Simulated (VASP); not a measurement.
# LaLuAl4 (F-43m) in VASP: notebook

The runs below take LaLuAl4 through single point, with PBEsol.

Program: VASP 6.6.1. These are calculated values, not measurements. Logs are shortened: lines on timing, memory, paths and dates and some standing lists are left out, and cuts for length are marked.

### 1 The cell of the first run

It takes space group F-43m (No. 216, cubic). The conventional cell has a = 7.972 Å, b = 7.972 Å, c = 7.972 Å, α = 90.00°, β = 90.00°, γ = 90.00°. Within 4.3 Å of La (site symmetry -43m) lie 12 Al at 3.31 Å and 4 Lu at 3.45 Å. Lu (site symmetry -43m) has 12 Al at 3.30 Å and 4 La at 3.45 Å within 4.3 Å. Al (site symmetry 3m) has 6 Al at 2.82 Å and 3 Lu at 3.30 Å and 3 La at 3.31 Å within 3.7 Å.

### 2 Single point, PBEsol

Contents of INCAR:

```
ALGO = Normal
EDIFF = 1E-6
ENCUT = 520
GGA = PS
ISIF = 2
ISMEAR = 1
LASPH = T
LCHARG = F
LREAL = F
LWAVE = F
NBANDS = 33
NELM = 60
PREC = Accurate
SIGMA = 0.2
```

Contents of KPOINTS:

```
k-points
0
Gamma
  6 6 6
```

Contents of POSCAR:

```
LaLuAl4
1.0
    5.6371230000      0.0000000000      0.0000000000
    2.8185615000      4.8818917223      0.0000000000
    2.8185615000      1.6272972408      4.6026916558
La Lu Al
1 1 4
Direct
    0.7500000000      0.7500000000      0.7500000000
    0.0000000000      0.0000000000      0.0000000000
    0.3748790000      0.3748790000      0.3748790000
    0.8753640000      0.3748790000      0.3748790000
    0.3748790000      0.3748790000      0.8753640000
    0.3748790000      0.8753640000      0.3748790000
```

Potentials or basis: VASP PAW PBE potentials, release 64 (La, Lu, Al).

Command:

```sh
> cat potpaw_PBE.64/La/POTCAR potpaw_PBE.64/Lu/POTCAR potpaw_PBE.64/Al/POTCAR > POTCAR
> mpirun -np 1 vasp_std > vasp.out
```

OUTCAR:

```text
EDIFF = 1E-6
   ENCUT = 520
   GGA = PS
   ISIF = 2
   ISMEAR = 1
   LASPH = T
   LREAL = F
   NELM = 60
   PREC = Accurate

 ion  position               nearest neighbor table
   1  0.750  0.750  0.750-   5 3.31   6 3.31   4 3.31   3 3.31   3 3.31   3 3.31   5 3.31   6 3.31
                             4 3.31   4 3.31   5 3.31   6 3.31   2 3.45   2 3.45   2 3.45   2 3.45
   2  0.000  0.000  0.000-   5 3.30   6 3.30   4 3.30   4 3.30   5 3.30   6 3.30   3 3.30   3 3.30
                             3 3.30   5 3.30   6 3.30   4 3.30   1 3.45   1 3.45   1 3.45   1 3.45
   3  0.375  0.375  0.375-   4 2.82   6 2.82   5 2.82   4 2.82   6 2.82   5 2.82   2 3.30   2 3.30
                             2 3.30   1 3.31   1 3.31   1 3.31
   4  0.875  0.375  0.375-   3 2.82   6 2.82   5 2.82   3 2.82   6 2.82   5 2.82   2 3.30   2 3.30
                             2 3.30   1 3.31   1 3.31   1 3.31
   5  0.375  0.375  0.875-   6 2.82   4 2.82   3 2.82   6 2.82   4 2.82   3 2.82   2 3.30   2 3.30
                             2 3.30   1 3.31   1 3.31   1 3.31
   6  0.375  0.875  0.375-   5 2.82   4 2.82   3 2.82   5 2.82   4 2.82   3 2.82   2 3.30   2 3.30
                             2 3.30   1 3.31   1 3.31   1 3.31

  LATTYP: Found a face centered cubic cell.
 ALAT       =     7.9720957994

  Lattice vectors:

 A1 = (   5.6371230000,   0.0000000000,   0.0000000000)
 A2 = (   2.8185615000,   4.8818917223,   0.0000000000)
 A3 = (   2.8185615000,   1.6272972408,   4.6026916558)

Analysis of symmetry for initial positions (statically):
=====================================================================
 Subroutine PRICEL returns:
 Original cell was already a primitive cell.

 Routine SETGRP: Setting up the symmetry group for a
 face centered cubic supercell.

 Subroutine GETGRP returns: Found 24 space group operations
 (whereof 24 operations were pure point group operations)
 out of a pool of 48 trial point group operations.

The static configuration has the point symmetry T_d .

Analysis of symmetry for dynamics (positions and initial velocities):
=====================================================================
 Subroutine PRICEL returns:
 Original cell was already a primitive cell.

 Routine SETGRP: Setting up the symmetry group for a
 face centered cubic supercell.

 Subroutine GETGRP returns: Found 24 space group operations
 (whereof 24 operations were pure point group operations)
 out of a pool of 48 trial point group operations.

The dynamic configuration has the point symmetry T_d .

 Subroutine INISYM returns: Found 24 space group operations
 (whereof 24 operations are pure point group operations),
 and found     1 'primitive' translations

----------------------------------------------------------------------------------------

                                     Primitive cell

  volume of cell :     126.6653

  direct lattice vectors                    reciprocal lattice vectors
     5.637123000  0.000000000  0.000000000     0.177395455 -0.102419314 -0.072421391
     2.818561500  4.881891722  0.000000000     0.000000000  0.204838628 -0.072421391
     2.818561500  1.627297241  4.602691656     0.000000000  0.000000000  0.217264174

  length of vectors
     5.637123000  5.637123000  5.637123000     0.217264174  0.217264174  0.217264174

  position of ions in fractional coordinates (direct lattice)
     0.750000000  0.750000000  0.750000000
     0.000000000  0.000000000  0.000000000
     0.374879000  0.374879000  0.374879000
     0.875364000  0.374879000  0.374879000
     0.374879000  0.374879000  0.875364000
     0.374879000  0.875364000  0.374879000

  ion indices of the primitive-cell ions
   primitive index   ion index
                 1           1
                 2           2
                 3           3
                 4           4
                 5           5
                 6           6

----------------------------------------------------------------------------------------

 KPOINTS: k-points

Automatic generation of k-mesh.
 Grid dimensions read from file:
 generate k-points for:    6    6    6

 Generating k-lattice:

  Cartesian coordinates                     Fractional coordinates (reciprocal lattice)
     0.029565909 -0.017069886 -0.012070232     0.166666667  0.000000000  0.000000000
     0.000000000  0.034139771 -0.012070232     0.000000000  0.166666667 -0.000000000
     0.000000000  0.000000000  0.036210696     0.000000000  0.000000000  0.166666667

  Length of vectors
     0.036210696  0.036210696  0.036210696

  Shift w.r.t. Gamma in fractional coordinates (k-lattice)
     0.000000000  0.000000000  0.000000000

 Subroutine IBZKPT returns following result:
 ===========================================

 Found     16 irreducible k-points:

 Following reciprocal coordinates:
            Coordinates               Weight
  0.000000  0.000000  0.000000      1.000000
  0.166667  0.000000  0.000000      8.000000
  0.333333  0.000000  0.000000      8.000000
  0.500000 -0.000000  0.000000      4.000000
  0.166667  0.166667  0.000000      6.000000
  0.333333  0.166667  0.000000     24.000000
[... 8 lines left out ...]
 -0.333333  0.333333  0.166667     24.000000
 -0.333333  0.500000  0.166667     12.000000
   k-points           NKPTS =     16   k-points in BZ     NKDIM =     16   number of bands    NBANDS=     33
   number of dos      NEDOS =    301   number of ions     NIONS =      6
   total plane-waves  NPLWV =  74088
   dimension x,y,z NGX =    42 NGY =   42 NGZ =   42
   dimension x,y,z NGXF=    84 NGYF=   84 NGZF=   84
   ions per type =               1   1   4
   NGX,Y,Z   is equivalent  to a cutoff of  12.39, 12.39, 12.39 a.u.
   NGXF,Y,Z  is equivalent  to a cutoff of  24.77, 24.77, 24.77 a.u.
 SYSTEM =  unknown system
   PREC   = accura    normal or accurate (medium, high low for compatibility)
   ISTART =      0    job   : 0-new  1-cont  2-samecut
   ICHARG =      2    charge: 1-file 2-atom 10-const
   ISPIN  =      1    spin polarized calculation?
   LNONCOLLINEAR =      F non collinear calculations
   LSORBIT =      F    spin-orbit coupling
   LASPH  =      T    aspherical Exc in radial PAW
   ENCUT  =  520.0 eV  38.22 Ry    6.18 a.u.  10.48 10.48 10.48*2*pi/ulx,y,z
   NELM   =     60;   NELMIN=  2; NELMDL= -5     # of ELM steps
   EDIFF  = 0.1E-05   stopping-criterion for ELM
   LREAL  =      F    real-space projection
   EDIFFG = 0.1E-04   stopping-criterion for IOM
   NSW    =      0    number of steps for IOM
   IBRION =     -1    ionic relax: 0-MD 1-quasi-New 2-CG
   NFREE  =      0    steps in history (QN), initial steepest desc. (CG)
   ISIF   =      2    stress and relaxation
   ISYM   =      2    0-nonsym 1-usesym 2-fastsym
   POTIM  = 0.5000    time-step for ionic-motion
   TEBEG  =    0.0;   TEEND  =   0.0 temperature during run
   PSTRESS=    0.0 pullay stress
   NELECT =      48.0000    total number of electrons
   NUPDOWN=      -1.0000    fix difference up-down
   EMIN   =  10.00;   EMAX   =-10.00  energy-range for DOS
   EFERMI =   0.00;   METHOD = LEGACY
   ISMEAR =     1;   SIGMA  =   0.20  broadening in eV -4-tet -1-fermi 0-gaus
   EFERMI_NEDOS =   21; number of points for ismear=-14 and -15
   IALGO  =     38    algorithm
   IMIX   =      4    mixing-type and parameters
     AMIX     =   0.40;   BMIX     =  1.00
     AMIX_MAG =   1.60;   BMIX_MAG =  1.00
  volume/ion in A,a.u.               =      21.11       142.46
  Fermi-wavevector in a.u.,A,eV,Ry     =   1.184685  2.238729 19.095471  1.403478
  Thomas-Fermi vector in A             =   2.320894
   LORBIT       =      0    0 simple, 1 ext, 2 COOP (PROOUT), +10 PAW based schemes
   GGA     = PS    functional components
   LHFCALC =     F    Hartree Fock is set to
   AEXX    =    0.0000 exact exchange contribution
   IVDW    =     0    specifies the selected vdW correction
   LEPSILON=     F    determine dielectric tensor
   LRPA    =     F    only Hartree local field effects (RPA)
 non-spin polarized calculation
 Methfessel and Paxton  Order N= 1 SIGMA  =   0.20
  energy-cutoff  :      520.00
  volume of cell :      126.67
 maximum number of plane-waves:      3479
 NGX is ok and might be reduce to    42
   NGX = 21   NGY = 21   NGZ = 21

 number of electron      48.0000009 magnetization

 Free energy of the ion-electron system (eV)
  ---------------------------------------------------
  ext. energy  EPLUGINS =         0.00000000
  ---------------------------------------------------
  free energy    TOTEN  =       -29.37679033 eV

  energy without entropy =      -29.36271952  energy(sigma->0) =      -29.37210006

 E-fermi :   6.7571     XC(G=0): -10.4205

 val. band max:        6.7527896452   @ k =  -0.3333   0.3333   0.1667
 cond. band min:       6.7619825075   @ k =  -0.3333   0.1667   0.0000
 fundamental gap:      0.0091928623
 Fermi energy:         6.7570863217

 k-point     1 :       0.0000    0.0000    0.0000
  band No.  band energies     occupation
      1     -49.5317      2.00000
      2     -25.4058      2.00000
      3     -20.1988      2.00000
      4     -20.1988      2.00000
      5     -20.1988      2.00000
      6      -9.2786      2.00000
[... 25 lines left out ...]
     32       9.2991     -0.00000
     33       9.6196     -0.00000

 k-point     2 :       0.1667    0.0000    0.0000
  band No.  band energies     occupation
      1     -49.5317      2.00000
      2     -25.4058      2.00000
      3     -20.1990      2.00000
      4     -20.1990      2.00000
      5     -20.1985      2.00000
      6      -9.2963      2.00000
[... 25 lines left out ...]
     32       9.3050     -0.00000
     33       9.6180     -0.00000
[... 466 lines left out ...]
     32       9.1952     -0.00000
     33       9.4670     -0.00000

 k-point    16 :      -0.3333    0.5000    0.1667
  band No.  band energies     occupation
      1     -49.5317      2.00000
      2     -25.4061      2.00000
      3     -20.2011      2.00000
      4     -20.2005      2.00000
      5     -20.1948      2.00000
      6      -9.3341      2.00000
[... 25 lines left out ...]
     32       9.2225     -0.00000
     33       9.4521     -0.00000

------------------------ aborting loop because EDIFF is reached ----------------------------------------

  FORCE on cell =-STRESS in cart. coord.  units (eV):
  Direction    XX          YY          ZZ          XY          YZ          ZX
  --------------------------------------------------------------------------------------
  -------------------------------------------------------------------------------------
  Total       -1.8205333     -1.8205333     -1.8205333      0.0000000     -0.0000000     -0.0000000
  in kB      -23.0277590    -23.0277590    -23.0277590      0.0000000     -0.0000000     -0.0000000
  external PRESSURE =     -23.0277590 kB  Pullay stress =       0.0000000 kB

 VOLUME and BASIS-vectors are now :
 -----------------------------------------------------------------------------
  energy-cutoff  :      520.00
  volume of cell :      126.67
      direct lattice vectors                 reciprocal lattice vectors
     5.637123000  0.000000000  0.000000000     0.177395455 -0.102419314 -0.072421391
     2.818561500  4.881891722  0.000000000     0.000000000  0.204838628 -0.072421391
     2.818561500  1.627297241  4.602691656     0.000000000  0.000000000  0.217264174

 POSITION                                       TOTAL-FORCE (eV/Angst)
 -----------------------------------------------------------------------------------
      8.45568      4.88189      3.45202        -0.000000     -0.000000     -0.000000
      0.00000      0.00000      0.00000        -0.000000     -0.000000     -0.000000
      4.22648      2.44016      1.72545        -0.007312     -0.004221     -0.002985
      7.04777      2.44016      1.72545         0.007312     -0.004221     -0.002985
      5.63713      3.25460      4.02903        -0.000000      0.000000      0.008955
      5.63713      4.88347      1.72545        -0.000000      0.008443     -0.002985
 -----------------------------------------------------------------------------------
    total drift:                                0.000664      0.000384      0.000271

  FREE ENERGIE OF THE ION-ELECTRON SYSTEM (eV)
  ---------------------------------------------------
  free  energy   TOTEN  =       -29.3767903340 eV

  energy  without entropy=      -29.3627195205  energy(sigma->0) =      -29.37210006
```

It took 3.7 min on 1 thread of AMD EPYC 7R13, shared host; peak memory 0.28 GiB.

What came out:

* Free energy: -29.3768 eV
* Pressure: -2.3 GPa
* Largest force: 0.009 eV/Å
* Band gap on the k mesh: zero (bands 24 and 25 overlap by 2.75 eV)

Forces in eV/Å, atoms in the order of the input:
```
La   0.000  0.000  0.000
Lu   0.000  0.000  0.000
Al  -0.007 -0.004 -0.003
Al   0.007 -0.004 -0.003
Al   0.000  0.000  0.009
Al   0.000  0.008 -0.003
```

Caveat: the PAW data sets were made with another functional, which shifts forces and pressure a little; spin-orbit coupling is left out, which moves the levels of the heavy elements.

### 3 Single point, PBEsol

Contents of INCAR:

```
PREC = Accurate
ENCUT = 520
EDIFF = 1E-6
ISMEAR = 1
SIGMA = 0.1
LREAL = False
LASPH = True
NELM = 100
ALGO = Normal
ISIF = 2
LWAVE = False
LCHARG = False
GGA = PS
NBANDS = 33
```

Contents of KPOINTS:

```
Automatic mesh
0
Gamma
  6 6 6
```

POSCAR is that of step 2.

Potentials or basis: VASP PAW PBE potentials, release 64 (La, Lu, Al).

Command:

```sh
> cat potpaw_PBE.64/La/POTCAR potpaw_PBE.64/Lu/POTCAR potpaw_PBE.64/Al/POTCAR > POTCAR
> mpirun -np 1 vasp_std > vasp.out
```

Wall time 3.8 min (1 thread of AMD EPYC 7R13, shared host); peak memory 0.28 GiB.

Results (log left out):

| Property | Result |
| --- | --- |
| Free energy | -29.3701 eV |
| Pressure | -2.3 GPa |
| Largest force | 0.004 eV/Å |
| Band gap on the k mesh | zero (bands 24 and 25 overlap by 2.75 eV) |

Forces in eV/Å, atoms in the order of the input:
```
La   0.000  0.000  0.000
Lu   0.000  0.000  0.000
Al  -0.004 -0.002 -0.001
Al   0.004 -0.002 -0.001
Al   0.000  0.000  0.004
Al   0.000  0.004 -0.001
```

Levels at points of the mesh, in eV from the Fermi level:
```csv
k point,band 20,band 21,band 22,band 23,band 24,band 25,band 26,band 27,band 28,band 29
"(0.00, 0.00, 0.00)",-2.84,-2.15,-2.15,-2.15,-2.12,-2.12,0.26,2.27,2.27,2.27
"(0.50, 0.00, 0.00)",-3.23,-1.56,-1.56,-0.33,-0.07,-0.07,1.67,1.67,1.86,2.30
"(0.50, 0.50, 0.00)",-3.51,-2.65,-0.15,-0.13,0.63,0.63,0.73,0.75,0.96,0.96
```

Caveat: the PAW data sets were made with another functional, which shifts forces and pressure a little; spin-orbit coupling is left out, which moves the levels of the heavy elements.
